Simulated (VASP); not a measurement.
## BaZnSbF: pressure against volume scale, fitted and tested on a withheld row

System: BaZnSbF, 2 Ba, 2 Sb, 2 Zn and 2 F in the cell, space group P4/nmm. From the study “A VASP study of BaZnSbF (SCAN + D3): structure first, properties next”.

Method: SCAN with D3; plane waves and PAW (Ba_sv, Sb, Zn, F) (VASP 6.6.1). Settings shared by all rows: PAW release PBE 64, 5×5×2 k-mesh, ENCUT 520 eV, ISMEAR -1, SIGMA 0.05 eV. Semilocal functionals usually underestimate gaps. No search among competing phases was made, and a listed structure need not be the one stable at ambient conditions. All values are for a static lattice at zero temperature.

Results; the value marked ? is withheld:

```csv
volume scale,pressure (GPa)
0.94,3.926
0.96,?
0.98,1.291
1,0.053
1.02,-1.110
1.04,-2.044
1.06,-2.901
```

**Question.** What pressure should the row at volume scale = 0.96 hold? Fit a suitable law to the other rows.

**Law.** The bulk modulus is B = −dP/d ln V, and it changes with volume, so the pressure is fitted as a parabola in u = ln(V/1). In symbols, P = c0 + c1 u + c2 u², with pressure in GPa.

**Fit.** Least squares on 6 rows gives c0 = 0.042651, c1 = -56.8669 and c2 = 100.562.

```csv
volume scale,u,computed,fit,computed − fit
0.94,-0.061875,3.926,3.9463,-0.0203
0.98,-0.020203,1.291,1.2326,0.0584
1,0,0.053,0.0427,0.0103
1.02,0.019803,-1.110,-1.0440,-0.0660
1.04,0.039221,-2.044,-2.0330,-0.0110
1.06,0.058269,-2.901,-2.9295,0.0285
```

At V = 1, where u = 0, the slope gives B = −dP/d ln V = 56.9 GPa. The fit crosses zero pressure at u = 7.5e-4, V = 1.001.

Shape and fractional positions are held, so this modulus can lie above that of a cell free to relax.

**Prediction.** At volume scale = 0.96, u = -0.040822, so the law predicts 2.5317 GPa. The computed value is 2.549 GPa, 0.0173 above the prediction (0.7 % of it). The row lies between fitted rows, so this is an interpolation. The miss is smaller than the rms residual of the fit, 0.0392.

Measured cost of this study's runs, whether or not they are used above (VASP, SCF, SCAN with dispersion, BaZnSbF, 8 atoms, k-mesh 5×5×2, cutoff 520 eV): 7 runs, 42 to 63 s each, on 4 MPI ranks of Intel Xeon 6975P-C (Granite Rapids), shared host.

[Lines on the potential files, build, host, timing and source positions are cut from VASP's logs without a mark.]

[Logs are printed without paths, hosts, clocks, repeated set-up lines and the standing remarks that a program may print on its own settings, such as how far it seeks lower states.]

[Hosts, paths, dates, database ids (printed as entryN), source tags and the programs' standing remarks are cut or masked in the printed files.]

[A measured line is paired with the nearest computed mode of its activity, which favours agreement.]

[In band tables of VASP the shares of atoms and orbitals are scaled to a sum of 1 inside the atoms' spheres.]
